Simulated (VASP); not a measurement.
# CuAs (P6_3/mmc) in VASP: notebook

The runs below take CuAs through single point, with PBEsol.

All numbers are computed with VASP 6.6.1; they aren't measurements. Logs are shortened: lines on timing, memory, paths and dates and some standing lists are left out, and cuts for length are marked.

### Step 1. The cell of the first run

The structure is hexagonal, space group P6_3/mmc (No. 194). The conventional cell has a = 3.517 Å, b = 3.517 Å, c = 5.757 Å, α = 90.00°, β = 90.00°, γ = 120.00°. Within 3.3 Å of Cu (site symmetry -3m) lie 6 As at 2.49 Å and 2 Cu at 2.88 Å. As (site symmetry -6m2) has 6 Cu at 2.49 Å within 3.3 Å.

### Step 2. Single point, PBEsol (Ti replaced by Cu, lengths x 0.940, strained)

Input file INCAR:

```
PREC     = Accurate       # precision mode
ENCUT    = 600            # plane-wave cutoff, eV
EDIFF    = 1E-6           # SCF threshold, eV
ISMEAR   = 0              # smearing method
SIGMA    = 0.1            # smearing width, eV
LREAL    = False          # projectors in reciprocal space
LASPH    = True           # aspherical terms in the spheres
NELM     = 120            # most SCF steps
ALGO     = Normal         # electronic algorithm
ISIF     = 2              # what is computed and relaxed
LWAVE    = False          # write WAVECAR
LCHARG   = False          # write CHGCAR
GGA      = PS             # functional
NBANDS   = 24             # bands
GGA_COMPAT= False
```

Input file KPOINTS:

```
Automatic mesh
0
Gamma
  6 6 4
```

Input file POSCAR:

```
CuAs
1.0
    3.5173807557      0.0000000000      0.0000000000
   -1.7586903779      3.0461410893      0.0000000000
    0.0000000000      0.0000000000      5.7571877826
Cu As
2 2
Direct
    0.0000000000      0.0000000000      0.5000000000
    0.0000000000      0.0000000000      0.0000000000
    0.6666666700      0.3333333300      0.7500000000
    0.3333333300      0.6666666700      0.2500000000
```

Potentials or basis: VASP PAW PBE potentials, release 64 (Cu, As).

Command:

```sh
cat potpaw_PBE.64/Cu/POTCAR potpaw_PBE.64/As/POTCAR > POTCAR
mpirun -np 1 vasp_std > vasp.out
```

OUTCAR:

```text
PREC = Accurate
   ENCUT = 600
   EDIFF = 1E-6
   ISMEAR = 0
   LREAL = False
   LASPH = True
   NELM = 120
   ISIF = 2
   GGA = PS

 ion  position               nearest neighbor table
   1  0.000  0.000  0.500-   3 2.49   4 2.49   3 2.49   4 2.49   3 2.49   4 2.49
   2  0.000  0.000  0.000-   3 2.49   4 2.49   3 2.49   4 2.49   3 2.49   4 2.49
   3  0.667  0.333  0.750-   1 2.49   2 2.49   1 2.49   2 2.49   1 2.49   2 2.49
   4  0.333  0.667  0.250-   1 2.49   2 2.49   1 2.49   2 2.49   1 2.49   2 2.49

  LATTYP: Found a hexagonal cell.
 ALAT       =     3.5173807557
 C/A-ratio  =     1.6367826467

  Lattice vectors:

 A1 = (   3.5173807557,   0.0000000000,   0.0000000000)
 A2 = (  -1.7586903779,   3.0461410893,   0.0000000000)
 A3 = (   0.0000000000,   0.0000000000,   5.7571877826)

Analysis of symmetry for initial positions (statically):
=====================================================================
 Subroutine PRICEL returns:
 Original cell was already a primitive cell.

 Routine SETGRP: Setting up the symmetry group for a
 hexagonal supercell.

 Subroutine GETGRP returns: Found 24 space group operations
 (whereof 12 operations were pure point group operations)
 out of a pool of 24 trial point group operations.

The static configuration has the point symmetry D_3d.
 The point group associated with its full space group is D_6h.

Analysis of symmetry for dynamics (positions and initial velocities):
=====================================================================
 Subroutine PRICEL returns:
 Original cell was already a primitive cell.

 Routine SETGRP: Setting up the symmetry group for a
 hexagonal supercell.

 Subroutine GETGRP returns: Found 24 space group operations
 (whereof 12 operations were pure point group operations)
 out of a pool of 24 trial point group operations.

The dynamic configuration has the point symmetry D_3d.
 The point group associated with its full space group is D_6h.

 Subroutine INISYM returns: Found 24 space group operations
 (whereof 12 operations are pure point group operations),
 and found     1 'primitive' translations

----------------------------------------------------------------------------------------

                                     Primitive cell

  volume of cell :      61.6850

  direct lattice vectors                    reciprocal lattice vectors
     3.517380756  0.000000000  0.000000000     0.284302460  0.164142102  0.000000000
    -1.758690378  3.046141089  0.000000000     0.000000000  0.328284203  0.000000000
     0.000000000  0.000000000  5.757187783     0.000000000  0.000000000  0.173695915

  length of vectors
     3.517380756  3.517380756  5.757187783     0.328284203  0.328284203  0.173695915

  position of ions in fractional coordinates (direct lattice)
     0.000000000  0.000000000  0.500000000
     0.000000000  0.000000000  0.000000000
     0.666666670  0.333333330  0.750000000
     0.333333330  0.666666670  0.250000000

  ion indices of the primitive-cell ions
   primitive index   ion index
                 1           1
                 2           2
                 3           3
                 4           4

----------------------------------------------------------------------------------------

 KPOINTS: Automatic mesh

Automatic generation of k-mesh.
 Grid dimensions read from file:
 generate k-points for:    6    6    4

 Generating k-lattice:

  Cartesian coordinates                     Fractional coordinates (reciprocal lattice)
     0.047383743  0.027357017  0.000000000     0.166666667  0.000000000  0.000000000
     0.000000000  0.054714034  0.000000000     0.000000000  0.166666667  0.000000000
     0.000000000  0.000000000  0.043423979     0.000000000  0.000000000  0.250000000

  Length of vectors
     0.054714034  0.054714034  0.043423979

  Shift w.r.t. Gamma in fractional coordinates (k-lattice)
     0.000000000  0.000000000  0.000000000

 Subroutine IBZKPT returns following result:
 ===========================================

 Found     21 irreducible k-points:

 Following reciprocal coordinates:
            Coordinates               Weight
  0.000000  0.000000  0.000000      1.000000
  0.166667  0.000000  0.000000      6.000000
  0.333333 -0.000000  0.000000      6.000000
  0.500000  0.000000  0.000000      3.000000
  0.166667  0.166667  0.000000      6.000000
  0.333333  0.166667  0.000000     12.000000
[... 13 lines left out ...]
  0.333333  0.166667  0.500000     12.000000
  0.333333  0.333333  0.500000      2.000000
   k-points           NKPTS =     21   k-points in BZ     NKDIM =     21   number of bands    NBANDS=     24
   number of dos      NEDOS =    301   number of ions     NIONS =      4
   total plane-waves  NPLWV =  37632
   dimension x,y,z NGX =    28 NGY =   28 NGZ =   48
   dimension x,y,z NGXF=    56 NGYF=   56 NGZF=   96
   ions per type =               2   2
   NGX,Y,Z   is equivalent  to a cutoff of  13.23, 13.23, 13.86 a.u.
   NGXF,Y,Z  is equivalent  to a cutoff of  26.47, 26.47, 27.72 a.u.
 SYSTEM =  unknown system
   PREC   = accura    normal or accurate (medium, high low for compatibility)
   ISTART =      0    job   : 0-new  1-cont  2-samecut
   ICHARG =      2    charge: 1-file 2-atom 10-const
   ISPIN  =      1    spin polarized calculation?
   LNONCOLLINEAR =      F non collinear calculations
   LSORBIT =      F    spin-orbit coupling
   LASPH  =      T    aspherical Exc in radial PAW
   ENCUT  =  600.0 eV  44.10 Ry    6.64 a.u.   7.03  7.03 11.50*2*pi/ulx,y,z
   NELM   =    120;   NELMIN=  2; NELMDL= -5     # of ELM steps
   EDIFF  = 0.1E-05   stopping-criterion for ELM
   LREAL  =      F    real-space projection
   EDIFFG = 0.1E-04   stopping-criterion for IOM
   NSW    =      0    number of steps for IOM
   IBRION =     -1    ionic relax: 0-MD 1-quasi-New 2-CG
   NFREE  =      0    steps in history (QN), initial steepest desc. (CG)
   ISIF   =      2    stress and relaxation
   ISYM   =      2    0-nonsym 1-usesym 2-fastsym
   POTIM  = 0.5000    time-step for ionic-motion
   TEBEG  =    0.0;   TEEND  =   0.0 temperature during run
   PSTRESS=    0.0 pullay stress
   NELECT =      32.0000    total number of electrons
   NUPDOWN=      -1.0000    fix difference up-down
   EMIN   =  10.00;   EMAX   =-10.00  energy-range for DOS
   EFERMI =   0.00;   METHOD = LEGACY
   ISMEAR =     0;   SIGMA  =   0.10  broadening in eV -4-tet -1-fermi 0-gaus
   EFERMI_NEDOS =   21; number of points for ismear=-14 and -15
   IALGO  =     38    algorithm
   IMIX   =      4    mixing-type and parameters
     AMIX     =   0.40;   BMIX     =  1.00
     AMIX_MAG =   1.60;   BMIX_MAG =  1.00
  volume/ion in A,a.u.               =      15.42       104.07
  Fermi-wavevector in a.u.,A,eV,Ry     =   1.315421  2.485786 23.542615  1.730333
  Thomas-Fermi vector in A             =   2.445605
   LORBIT       =      0    0 simple, 1 ext, 2 COOP (PROOUT), +10 PAW based schemes
   GGA     = PS    functional components
   LHFCALC =     F    Hartree Fock is set to
   AEXX    =    0.0000 exact exchange contribution
   IVDW    =     0    specifies the selected vdW correction
   LEPSILON=     F    determine dielectric tensor
   LRPA    =     F    only Hartree local field effects (RPA)
 non-spin polarized calculation
 Gauss-broadening in eV      SIGMA  =   0.10
  energy-cutoff  :      600.00
  volume of cell :       61.69
 maximum number of plane-waves:      2069
   NGX = 15   NGY = 15   NGZ = 23

 number of electron      32.0000012 magnetization

 Free energy of the ion-electron system (eV)
  ---------------------------------------------------
  ext. energy  EPLUGINS =         0.00000000
  ---------------------------------------------------
  free energy    TOTEN  =       -18.18610712 eV

  energy without entropy =      -18.17721245  energy(sigma->0) =      -18.18165978

 E-fermi :   6.8383     XC(G=0): -11.5505

 val. band max:        6.8036214754   @ k =   0.1667   0.0000   0.5000
 cond. band min:       6.8977290780   @ k =   0.1667   0.0000   0.0000
 fundamental gap:      0.0941076026
 Fermi energy:         6.8383412688

 k-point     1 :       0.0000    0.0000    0.0000
  band No.  band energies     occupation
      1      -7.0353      2.00000
      2      -4.4421      2.00000
      3      -0.3923      2.00000
      4       2.2670      2.00000
      5       2.2670      2.00000
      6       2.6325      2.00000
[... 16 lines left out ...]
     23      16.0888      0.00000
     24      16.4671      0.00000

 k-point     2 :       0.1667    0.0000    0.0000
  band No.  band energies     occupation
      1      -6.6481      2.00000
      2      -4.2526      2.00000
      3       0.0465      2.00000
      4       2.1840      2.00000
      5       2.2949      2.00000
      6       2.5571      2.00000
[... 16 lines left out ...]
     23      14.8525      0.00000
     24      15.1873      0.00000

 k-point     3 :       0.3333   -0.0000    0.0000
  band No.  band energies     occupation
      1      -5.5748      2.00000
      2      -3.9033      2.00000
      3       1.0788      2.00000
      4       1.2302      2.00000
      5       2.1401      2.00000
      6       2.2613      2.00000
[... 16 lines left out ...]
     23      16.2554      0.00000
     24      16.3601      0.00000
[... 433 lines left out ...]
 k-point    20 :       0.3333    0.1667    0.5000
  band No.  band energies     occupation
      1      -4.2553      2.00000
      2      -4.2553      2.00000
      3       0.6589      2.00000
      4       0.6589      2.00000
      5       2.3022      2.00000
      6       2.3022      2.00000
[... 16 lines left out ...]
     23      14.4192      0.00000
     24      14.4192      0.00000

 k-point    21 :       0.3333    0.3333    0.5000
  band No.  band energies     occupation
      1      -3.9124      2.00000
      2      -3.9124      2.00000
      3       1.2272      2.00000
      4       1.2272      2.00000
      5       1.2820      2.00000
      6       1.2820      2.00000
[... 16 lines left out ...]
     23      16.8844      0.00000
     24      16.8844      0.00000

------------------------ aborting loop because EDIFF is reached ----------------------------------------

  FORCE on cell =-STRESS in cart. coord.  units (eV):
  Direction    XX          YY          ZZ          XY          YZ          ZX
  --------------------------------------------------------------------------------------
  -------------------------------------------------------------------------------------
  Total        2.1480148      2.1480148     -1.4275701     -0.0000000      0.0000000      0.0000000
  in kB       55.7915014     55.7915014    -37.0790184     -0.0000000      0.0000000      0.0000000
  external PRESSURE =      24.8346615 kB  Pullay stress =       0.0000000 kB

 VOLUME and BASIS-vectors are now :
 -----------------------------------------------------------------------------
  energy-cutoff  :      600.00
  volume of cell :       61.69
      direct lattice vectors                 reciprocal lattice vectors
     3.517380756  0.000000000  0.000000000     0.284302460  0.164142102  0.000000000
    -1.758690378  3.046141089  0.000000000     0.000000000  0.328284203  0.000000000
     0.000000000  0.000000000  5.757187783     0.000000000  0.000000000  0.173695915

 POSITION                                       TOTAL-FORCE (eV/Angst)
 -----------------------------------------------------------------------------------
      0.00000      0.00000      2.87859        -0.000000      0.000000     -0.000000
      0.00000      0.00000      0.00000        -0.000000      0.000000     -0.000000
      1.75869      1.01538      4.31789         0.000000     -0.000000      0.000000
     -0.00000      2.03076      1.43930        -0.000000      0.000000     -0.000000
 -----------------------------------------------------------------------------------
    total drift:                               -0.000000     -0.000000      0.000000

  FREE ENERGIE OF THE ION-ELECTRON SYSTEM (eV)
  ---------------------------------------------------
  free  energy   TOTEN  =       -18.1861071209 eV

  energy  without entropy=      -18.1772124473  energy(sigma->0) =      -18.18165978
```

Run time: 54 s. Hardware: 1 thread of Intel Xeon 8481C, shared host; peak memory 0.2 GiB.

Results:

- Free energy: -18.1861 eV
- Pressure: 2.5 GPa
- Band gap on the k mesh: zero (bands 16 and 17 overlap by 2.83 eV)

Levels at points of the mesh, in eV from the Fermi level:
```tsv
k point	band 14	band 15	band 16	band 17	band 18	band 19
(0.00, 0.00, 0.00)	0.99	0.99	1.27	2.37	2.37	4.60
(0.50, 0.00, 0.00)	-3.01	-2.00	-1.95	-0.58	2.39	4.12
(0.00, 0.00, 0.50)	-2.15	1.83	1.83	1.83	1.83	5.72
(0.50, 0.00, 0.50)	-3.05	-0.10	-0.10	0.40	0.40	3.21
```

Caveat: the cell differs from its parent crystal (Ti replaced by Cu, lengths x 0.940, strained); the stress differs along the axes, from -4 to 6 GPa; the PAW data sets were made with another functional, which shifts forces and pressure a little.

### Step 3. Single point, PBEsol (Ti replaced by Cu, lengths x 0.940, strained)

Input file INCAR:

```
PREC = Accurate
ENCUT = 600
EDIFF = 1E-6
ISMEAR = 0
SIGMA = 0.1
LREAL = False
LASPH = True
NELM = 120
ALGO = Normal
ISIF = 2
LWAVE = False
LCHARG = False
GGA = PS
NBANDS = 24
GGA_COMPAT = False
```

Input file KPOINTS:

```
regular mesh
0
Gamma
  15 15 8
```

POSCAR is that of step 2.

Potentials or basis: VASP PAW PBE potentials, release 64 (Cu, As).

Command:

```sh
cat potpaw_PBE.64/Cu/POTCAR potpaw_PBE.64/As/POTCAR > POTCAR
mpirun -np 1 vasp_std > vasp.out
```

OUTCAR:

```text
PREC = Accurate
   ENCUT = 600
   EDIFF = 1E-6
   ISMEAR = 0
   LREAL = False
   LASPH = True
   NELM = 120
   ISIF = 2
   GGA = PS

 ion  position               nearest neighbor table
   1  0.000  0.000  0.500-   3 2.49   4 2.49   3 2.49   4 2.49   3 2.49   4 2.49
   2  0.000  0.000  0.000-   3 2.49   4 2.49   3 2.49   4 2.49   3 2.49   4 2.49
   3  0.667  0.333  0.750-   1 2.49   2 2.49   1 2.49   2 2.49   1 2.49   2 2.49
   4  0.333  0.667  0.250-   1 2.49   2 2.49   1 2.49   2 2.49   1 2.49   2 2.49

  LATTYP: Found a hexagonal cell.
 ALAT       =     3.5173807557
 C/A-ratio  =     1.6367826467

  Lattice vectors:

 A1 = (   3.5173807557,   0.0000000000,   0.0000000000)
 A2 = (  -1.7586903779,   3.0461410893,   0.0000000000)
 A3 = (   0.0000000000,   0.0000000000,   5.7571877826)

Analysis of symmetry for initial positions (statically):
=====================================================================
 Subroutine PRICEL returns:
 Original cell was already a primitive cell.

 Routine SETGRP: Setting up the symmetry group for a
 hexagonal supercell.

[... 170 lines left out ...]
  energy without entropy =      -18.19619481  energy(sigma->0) =      -18.20227658

 E-fermi :   6.8565     XC(G=0): -11.5509

 val. band max:        6.8543455244   @ k =   0.4000   0.2000   0.0000
 cond. band min:       6.8630800642   @ k =   0.2000   0.0000   0.1250
 fundamental gap:      0.0087345398
 Fermi energy:         6.8565498074

 k-point     1 :       0.0000    0.0000    0.0000
  band No.  band energies     occupation
      1      -7.0356      2.00000
      2      -4.4368      2.00000
      3      -0.4085      2.00000
      4       2.2658      2.00000
      5       2.2658      2.00000
      6       2.6377      2.00000
[... 637 lines left out ...]
     23      16.5371      0.00000
     24      17.6555      0.00000

 [... further k-points ...]

------------------------ aborting loop because EDIFF is reached ----------------------------------------

  FORCE on cell =-STRESS in cart. coord.  units (eV):
  Direction    XX          YY          ZZ          XY          YZ          ZX
  --------------------------------------------------------------------------------------
  -------------------------------------------------------------------------------------
  Total        2.3606616      2.3606616     -2.0991908     -0.0000000      0.0000000     -0.0000000
  in kB       61.3146877     61.3146877    -54.5233722     -0.0000000      0.0000000     -0.0000000
  external PRESSURE =      22.7020011 kB  Pullay stress =       0.0000000 kB

 VOLUME and BASIS-vectors are now :
 -----------------------------------------------------------------------------
  energy-cutoff  :      600.00
  volume of cell :       61.69
      direct lattice vectors                 reciprocal lattice vectors
     3.517380756  0.000000000  0.000000000     0.284302460  0.164142102  0.000000000
    -1.758690378  3.046141089  0.000000000     0.000000000  0.328284203  0.000000000
     0.000000000  0.000000000  5.757187783     0.000000000  0.000000000  0.173695915

 POSITION                                       TOTAL-FORCE (eV/Angst)
 -----------------------------------------------------------------------------------
      0.00000      0.00000      2.87859        -0.000000      0.000000      0.000000
      0.00000      0.00000      0.00000        -0.000000      0.000000      0.000000
      1.75869      1.01538      4.31789        -0.000000      0.000000      0.000000
     -0.00000      2.03076      1.43930         0.000000     -0.000000     -0.000000
 -----------------------------------------------------------------------------------
    total drift:                               -0.000000     -0.000000      0.000000

  FREE ENERGIE OF THE ION-ELECTRON SYSTEM (eV)
  ---------------------------------------------------
  free  energy   TOTEN  =       -18.2083583528 eV

  energy  without entropy=      -18.1961948144  energy(sigma->0) =      -18.20227658
```

It took 3.6 min on 1 thread of Intel Xeon 8481C, shared host; peak memory 0.35 GiB.

What came out:

```
Free energy            : -18.2084 eV
Pressure               : 2.3 GPa
Band gap on the k mesh : zero (bands 16 and 17 overlap by 2.83 eV)
```

Caveat: the cell differs from its parent crystal (Ti replaced by Cu, lengths x 0.940, strained); the stress differs along the axes, from -5 to 6 GPa; the PAW data sets were made with another functional, which shifts forces and pressure a little.

The gap in the log of VASP goes by the Fermi energy; the results here count the filled bands.